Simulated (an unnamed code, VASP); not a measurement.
**NiTe2: VASP beside the unnamed code**

One calculation is typed for both programs; each brings its own data sets and cutoff. How far apart do they land?

Program: the unnamed code. Level of theory: plane waves, with VASP 6.6.1 beside it; single point at r2SCAN and band structure at r2SCAN. Results are calculated unless marked as measured.

The database entry behind the starting cell is an old determination (1938), so it need not match the best structure at ambient conditions.

### Step 1. Starting point

It takes space group P-3m1 (No. 164, trigonal). Conventional cell: a = 3.869 Å, b = 3.869 Å, c = 5.308 Å, α = 90.00°, β = 90.00°, γ = 120.00°. Nearest to Ni lie 6 Te at 2.60 Å. Nearest to Te lie 3 Ni at 2.60 Å. Farther neighbours and most contacts between anions are not listed.

### Step 2. The unnamed code: single point, r2SCAN

The unnamed code runs on its default PAW (the set named soft_2) files.

With cell and atoms fixed, the geometry can't cause a difference; cores, projectors, grids and the points listed under the comparison can.

input.yaml

```yaml
crystal:
  lattice:
    - [3.869, 0.0, 0.0]
    - [-1.9345, 3.3506522872, 0.0]
    - [0.0, 0.0, 5.308]
  atoms:
    - { symbol: Ni, position: [0.0, 0.0, 0.0], spin: 1.0 }
    - { symbol: Te, position: [0.3333333333, 0.6666666667, 0.25] }
    - { symbol: Te, position: [0.6666666667, 0.3333333333, 0.75] }
hamiltonian:
  xc: r2scan
  pseudopotentials: { kind: paw }
magnetization:
  spin_polarized: true
kpoints:
  mp_grid: { grid: [6, 6, 4] }
scf:
  occupations: { method: fermi_dirac, width: 0.05 }
  n_extra_bands: 6
output:
  forces: true
  stress: true
  eigenvalues: true
```

Launch:

```
dft run input.yaml --threads 2 --pin off --max-ram 4608MiB --backend cpu --events-out ev --progress --plain --runs-dir out
```

Numbers of over 12 decimals in the logs are rounded to 6 here.

The program printed:

```text
scf.n_extra_bands = 6 over 25 filled bands (N_el = 50.0): the run solves 31 bands
Engine: dft, aarch64-unknown-linux-gnu
Pseudopotentials: kind: paw
Pseudopotential: Ni, paw, valence charge 18, recommended cutoff 500 eV (meta_gga), Ni.paw
Pseudopotential: Te, paw, valence charge 16, recommended cutoff 500 eV (meta_gga), Te.paw
Functional definition: r2SCAN
  parameter k0 = 0.174
  parameter k1 = 0.065
  parameter a1 = 4.9479
  exchange = r2scan_x(k0 = k0, k1 = k1, a1 = a1)
  correlation = r2scan_c
Crystal: 3 atoms, lattice volume = 68.811 Å³
Basis set: ecut = 500 eV, 1693 PW (Γ), exchange–correlation on 120×120×160 points (64 copies of the dense FFT grid, shifted against one another)
Bands: 31, of which v1, the nominal top of the filled ones, is band 25 counted from 1 (24 counted from 0)
Symmetry: 12 space group operations
Space group: P-3m1 (ITA 164), of the structure as read, at distance tolerance 4.1e-5 Å
Magnetic group: BNS 164.85 (UNI 1315), of the structure as read, at distance tolerance 4.1e-5 Å
k-points: 24 of 144
Non-local potential: Ni, projectors of the file, l = 0: 3, l = 1: 2, l = 2: 3, l = 3: 1
Non-local potential: Te, projectors of the file, l = 0: 2, l = 1: 2, l = 2: 2, l = 3: 2
PAW form: soft (Blöchl's): semilocal exchange-correlation on the pseudo side does not see the compensation charge
PAW frozen core: Ni, regenerated for the run's functional (the file was generated under x = pbe(κ = 0.804, μ = 0.219515), c = pbe(β = 0.066725))
PAW frozen core: Te, regenerated for the run's functional (the file was generated under x = pbe(κ = 0.804, μ = 0.219515), c = pbe(β = 0.066725))
PAW one-centre angular grid: Ni, 590 points (default); XC on 160 Gauss nodes
PAW one-centre angular grid: Te, 590 points (default); XC on 160 Gauss nodes
Initial density: superposition of atomic densities (chi_scale 0.1, normalization cell)
Starting moments: Σ|m| = 1 μB on 1 of 3 sites
Initial wavefunctions: pseudopotential atomic-orbital guess
Functional: x = r2scan, c = r2scan; τ floored in thin density (d = 2e-4 eV/Å³)
SCF iter   1: F=—  HF=-19833.462429 eV  |F-HF|=—  |Δ(HF+E_count)|=         —  Δρ=4.24e-2 (↑1.29e-2 ↓4.24e-2)  dr2=2.19e0  dr2_τ=1.25e-2  dr2_m=1.98e-1  M=0.436 μB ∫|m|=0.789 μB  β_m=0.53  ethr=3.10e-3  ⟨swp⟩=6.9  Hψ=6292  notcnv=0
Mixer restart at iter 1: flushing history
preconditioner: auto → Kerker (q_TF=auto, 2.587 Å⁻¹)  [metal: Δε(μ)=0.068 eV  Ē_g=9.216 eV  σ=0.050 eV  W_gap=0.32  n_scr=22 (ndim 8)  ℏωp=21.0 eV  f_vac=0.004  D(μ)=1.72/eV (n_scr^D=8)]
spin=Collinear: Kerker preconditioning applied to the charge; magnetization (m = ρ↑ − ρ↓) channel mixes plain (no charge-response kernel on spin).
SCF iter   2: F=—  HF=-19834.611377 eV  |F-HF|=—  |Δ(HF+E_count)|=    1.15e0  Δρ=2.68e-2 (↑1.07e-2 ↓2.68e-2)  dr2=1.18e0  dr2_τ=2.21e-3  dr2_m=8.05e-2  M=0.375 μB ∫|m|=0.766 μB  β_m=0.30  ethr=3.10e-3  ⟨swp⟩=2.3  Hψ=2148  notcnv=0  defer=36  κ⁻¹=1.0e0(r=1)
SCF iter   3: F=—  HF=-19835.581599 eV  |F-HF|=—  |Δ(HF+E_count)|=   9.70e-1  Δρ=8.55e-3 (↑8.33e-3 ↓8.55e-3)  dr2=4.94e-1  dr2_τ=4.96e-4  dr2_m=6.95e-3  M=0.285 μB ∫|m|=0.653 μB  β_m=0.30  ethr=2.35e-3  ⟨swp⟩=3.0  Hψ=2294  notcnv=0  defer=36  κ⁻¹=7.1e-2(r=2)
SCF iter   4: F=—  HF=-19835.405787 eV  |F-HF|=—  |Δ(HF+E_count)|=   1.76e-1  Δρ=1.12e-2 (↑7.57e-3 ↓1.12e-2)  dr2=1.49e-1  dr2_τ=5.92e-4  dr2_m=3.23e-2  M=0.241 μB ∫|m|=0.571 μB  β_m=0.46  ethr=9.89e-4  ⟨swp⟩=3.0  Hψ=2421  notcnv=0  defer=31  κ⁻¹=1.3e-2(r=3)
SCF iter   5: F=—  HF=-19835.573661 eV  |F-HF|=—  |Δ(HF+E_count)|=         —  Δρ=7.84e-3 (↑7.84e-3 ↓2.34e-3)  dr2=2.27e-2  dr2_τ=3.47e-4  dr2_m=1.45e-2  M=0.223 μB ∫|m|=0.417 μB  β_m=1.00  ethr=2.98e-4  ⟨swp⟩=3.0  Hψ=3117  notcnv=0  defer=31
Mixer restart at iter 5: flushing history
SCF iter   6: F=—  HF=-19835.580599 eV  |F-HF|=—  |Δ(HF+E_count)|=   6.94e-3  Δρ=5.44e-3 (↑5.44e-3 ↓2.26e-3)  dr2=2.89e-2  dr2_τ=8.63e-5  dr2_m=1.80e-3  M=0.216 μB ∫|m|=0.373 μB  β_m=1.00  ethr=4.55e-5  ⟨swp⟩=2.1  Hψ=1864  notcnv=0  defer=29  κ⁻¹=1.0e0(r=1)
SCF iter   7: F=—  HF=-19835.590146 eV  |F-HF|=—  |Δ(HF+E_count)|=   9.55e-3  Δρ=3.90e-3 (↑3.90e-3 ↓1.82e-3)  dr2=1.79e-2  dr2_τ=7.11e-5  dr2_m=8.02e-4  M=0.209 μB ∫|m|=0.349 μB  β_m=1.00  ethr=4.55e-5  ⟨swp⟩=2.0  Hψ=1649  notcnv=0  defer=30  κ⁻¹=1.9e-1(r=2)
SCF iter   8: F=—  HF=-19835.606615 eV  |F-HF|=—  |Δ(HF+E_count)|=   1.65e-2  Δρ=9.34e-4 (↑9.34e-4 ↓6.92e-4)  dr2=1.87e-3  dr2_τ=3.94e-6  dr2_m=1.09e-4  M=0.181 μB ∫|m|=0.278 μB  β_m=1.00  ethr=3.57e-5  ⟨swp⟩=2.0  Hψ=2593  notcnv=0  defer=30  κ⁻¹=3.6e-3(r=3)
[...]
SCF iter  17: F=—  HF=-19835.611822 eV  |F-HF|=—  |Δ(HF+E_count)|=   5.17e-6  Δρ=3.14e-5 (↑1.09e-5 ↓3.14e-5)  dr2=2.00e-7  dr2_τ=1.04e-9  dr2_m=2.67e-7  M=0.117 μB ∫|m|=0.162 μB  β_m=1.00  ethr=1.40e-9  ⟨swp⟩=2.1  Hψ=2700  notcnv=0  defer=29  κ⁻¹=1.1e-5(r=8)
SCF iter  18: F=—  HF=-19835.611824 eV  |F-HF|=—  |Δ(HF+E_count)|=   1.78e-6  Δρ=1.96e-5 (↑1.33e-5 ↓1.96e-5)  dr2=1.71e-8  dr2_τ=6.04e-10  dr2_m=1.67e-7  M=0.117 μB ∫|m|=0.161 μB  β_m=1.00  ethr=3.99e-10  ⟨swp⟩=2.0  Hψ=2690  notcnv=0  defer=29  κ⁻¹=1.1e-6(r=8)
SCF iter  19: F=—  HF=-19835.611826 eV  |F-HF|=—  |Δ(HF+E_count)|=   2.13e-6  Δρ=1.01e-5 (↑1.01e-5 ↓9.26e-6)  dr2=9.93e-9  dr2_τ=2.50e-10  dr2_m=5.79e-8  M=0.116 μB ∫|m|=0.159 μB  β_m=1.00  ethr=3.41e-11  ⟨swp⟩=3.1  Hψ=3117  notcnv=0  defer=29  κ⁻¹=1.4e-7(r=8)
SCF iter  20: F=—  HF=-19835.611827 eV  |F-HF|=—  |Δ(HF+E_count)|=   7.26e-7  Δρ=8.56e-6 (↑7.07e-6 ↓8.56e-6)  dr2=4.84e-9  dr2_τ=1.62e-10  dr2_m=3.73e-8  M=0.115 μB ∫|m|=0.158 μB  β_m=1.00  ethr=1.99e-11  ⟨swp⟩=3.0  Hψ=2939  notcnv=0  defer=29  κ⁻¹=1.4e-6(r=8)
SCF iter  21: F=—  HF=-19835.611828 eV  |F-HF|=—  |Δ(HF+E_count)|=   1.56e-6  Δρ=6.11e-6 (↑3.43e-6 ↓6.11e-6)  dr2=4.98e-9  dr2_τ=5.20e-11  dr2_m=1.41e-8  M=0.114 μB ∫|m|=0.157 μB  β_m=1.00  ethr=9.68e-12  ⟨swp⟩=3.8  Hψ=4070  notcnv=0  defer=29  κ⁻¹=1.6e-7(r=8)
SCF iter  22: F=—  HF=-19835.611828 eV  |F-HF|=—  |Δ(HF+E_count)|=   2.26e-7  Δρ=6.33e-6 (↑1.24e-6 ↓6.33e-6)  dr2=1.45e-8  dr2_τ=4.01e-11  dr2_m=8.50e-9  M=0.114 μB ∫|m|=0.156 μB  β_m=1.00  ethr=9.68e-12  ⟨swp⟩=3.0  Hψ=3002  notcnv=0  defer=29  κ⁻¹=3.9e-7(r=8)
SCF iter  23: F=—  HF=-19835.611829 eV  |F-HF|=—  |Δ(HF+E_count)|=   1.87e-7  Δρ=1.20e-6 (↑4.54e-7 ↓1.20e-6)  dr2=1.31e-9  dr2_τ=2.81e-12  dr2_m=1.78e-10  M=0.113 μB ∫|m|=0.155 μB  β_m=1.00  ethr=9.68e-12  ⟨swp⟩=3.4  Hψ=3950  notcnv=0  defer=29  κ⁻¹=1.2e-6(r=8)
SCF iter  24: F=—  HF=-19835.611829 eV  |F-HF|=—  |Δ(HF+E_count)|=   1.37e-8  Δρ=1.32e-6 (↑1.32e-6 ↓1.21e-6)  dr2=1.89e-10  dr2_τ=8.61e-12  dr2_m=9.52e-10  M=0.113 μB ∫|m|=0.155 μB  β_m=1.00  ethr=2.62e-12  ⟨swp⟩=5.0  Hψ=5907  notcnv=0  κ⁻¹=1.7e-5(r=8)
SCF iter  25: F=—  HF=-19835.611829 eV  |F-HF|=—  |Δ(HF+E_count)|=   9.94e-9  Δρ=1.22e-6 (↑1.75e-7 ↓1.22e-6)  dr2=1.09e-9  dr2_τ=4.48e-12  dr2_m=1.97e-10  M=0.113 μB ∫|m|=0.155 μB  β_m=1.00  ethr=1.00e-12  ⟨swp⟩=3.1  Hψ=4060  notcnv=0  κ⁻¹=2.4e-5(r=8)
SCF iter  26: F=-19835.611829 eV  HF=-19835.611829 eV  |F-HF|=1.08e-9  |Δ(HF+E_count)|=   9.58e-9  Δρ=7.03e-7 (↑6.68e-7 ↓7.03e-7)  dr2=1.17e-9  dr2_τ=1.87e-12  dr2_m=6.02e-13  M=0.113 μB ∫|m|=0.155 μB  ethr=1.00e-12  ⟨swp⟩=4.5  Hψ=4904  notcnv=0
SCF 1 converged in 26 iterations: F = -19835.611829 eV  dr2 = 1.17e-9
  greatest PAW one-centre occupation: 1.001 electrons in one spin orbital (limit 2), on the Ni atom at site 0 (counted from 0), in its partial waves of l = 1
this state was not tested for a lower state beside it, because the mixer in use, unlike msr1, does not test its closes by its own steps (another_mixer; see scf.mixing.algorithm and scf.lower_state_search)
SCF converged after 26 iterations
Magnetization: 0.1132 μB (25.0566 up, 24.9434 down)
Absolute magnetization: 0.1557 μB (∫|ρ↑−ρ↓|, with the PAW one-centre terms)
Spin contamination: 0.0029 ħ² per cell (⟨S²⟩ above its minimum at these occupations)
Per-site moments (μB) at R_I (Å): [(0.108992, 1.071758), (-0.000278703, 1.071758), (-0.000278703, 1.071758)]
Free energy (F): -19835.611829 eV
Harris-Foulkes:  -19835.611829 eV  (|F-HF|=1.08e-9)
Internal energy: -19835.598843 eV  (E = F + TS)
E sigma→0 (E₀):  -19835.605336 eV
Entropy (-TS):   -0.012986 eV (-4.329 meV/atom)
Fermi energy:    12.137239 eV
--- Per-component energies (eV) ---
  E_band       = -872.568480
  E_kinetic    = 644.403742
  E_local      = -7053.288360  (includes V_loc(G=0)·N_el)
  E_nonlocal   = 22.684020
  E_hartree    = 3590.610746
  E_xc         = -309.003309
  E_vxc        = -340.021128  (∫ρ·V_xc dr)
  E_paw        = -11020.593027  (= ΣΔE_a)
  E_vpaw       = -1349.706108  (= ΣTr[D̂ρ^β])
  E_aug_tail   = 0.000173  (compensation charges beyond the density's cutoff)
  E_vtau       = 22.134619  (kinetic-family band-sum trace: ∫τ·v_τ [+ j·A + Jᵃ·Aᵃ] dr)
  E_ewald      = -5710.682471
  E_core_change = 0.269642  (= ΣΔE_core)
  E_smearing   = -0.012986  (= −TS)
  E_closure    = -0.000000  (closes the sum)
  Σ components = -19835.611829   (vs F -19835.611829, Δ=0.00e0)
--- Forces (eV/Å), atoms counted from 1 ---
  atom   1  Ni    -0.00000000    -0.00000000     0.00000000
  atom   2  Te    -0.00000000    -0.00000000    -0.29061297
  atom   3  Te     0.00000000     0.00000000     0.29061297
  max |Σ_I F_I| component: 2.89e-19 eV/Å
--- Stress (GPa, compression-positive) ---
       -0.703251       0.000000      -0.000000
       -0.000000      -0.703251       0.000000
       -0.000000       0.000000      -0.795645
  P = ⅓ Tr σ = -0.7340 GPa (-7.340 kbar)
--- Band table (eV; the first three rows and the last of 48) ---
  k-point 0 ↑: bands = [... 21 lower, 10.1354, 12.2819, 12.2819, 12.9201, 12.9201, 14.4206, 16.1412, 18.0473, ... 2 higher]
  k-point 1 ↑: bands = [... 21 lower, 10.1495, 11.9273, 11.9273, 13.0245, 13.3518, 13.3518, 16.5133, 18.2250, ... 2 higher]
  k-point 2 ↑: bands = [... 21 lower, 10.2199, 11.1864, 11.6975, 11.6975, 13.6748, 13.6748, 17.1583, 17.7595, ... 2 higher]
  k-point 23 ↓: bands = [... 21 lower, 9.6195, 9.8718, 10.1499, 10.1499, 14.2306, 14.2306, 19.3313, 19.3313, ... 2 higher]
```

It took 22 s on 2 threads of Arm Neoverse V1, shared host; peak memory 0.59 GiB; 43 s of CPU time.

Reading the cycles: dr2 is the Hartree energy of the density residual (eV), the measure of convergence; HF is the Harris–Foulkes estimate of the energy, which meets the free energy F at convergence.

The run ends at a pressure of -0.73 GPa, with forces up to 0.29 eV/Å.

(Continued in part 2 of 3.)

[Lines on the potential files, build, host, timing and source positions are cut from VASP's logs without a mark.]

[Logs are printed without paths, hosts, clocks, repeated set-up lines and the standing remarks that a program may print on its own settings, such as how far it seeks lower states.]

[Hosts, paths, dates, database ids (printed as entryN), source tags and the programs' standing remarks are cut or masked in the printed files.]
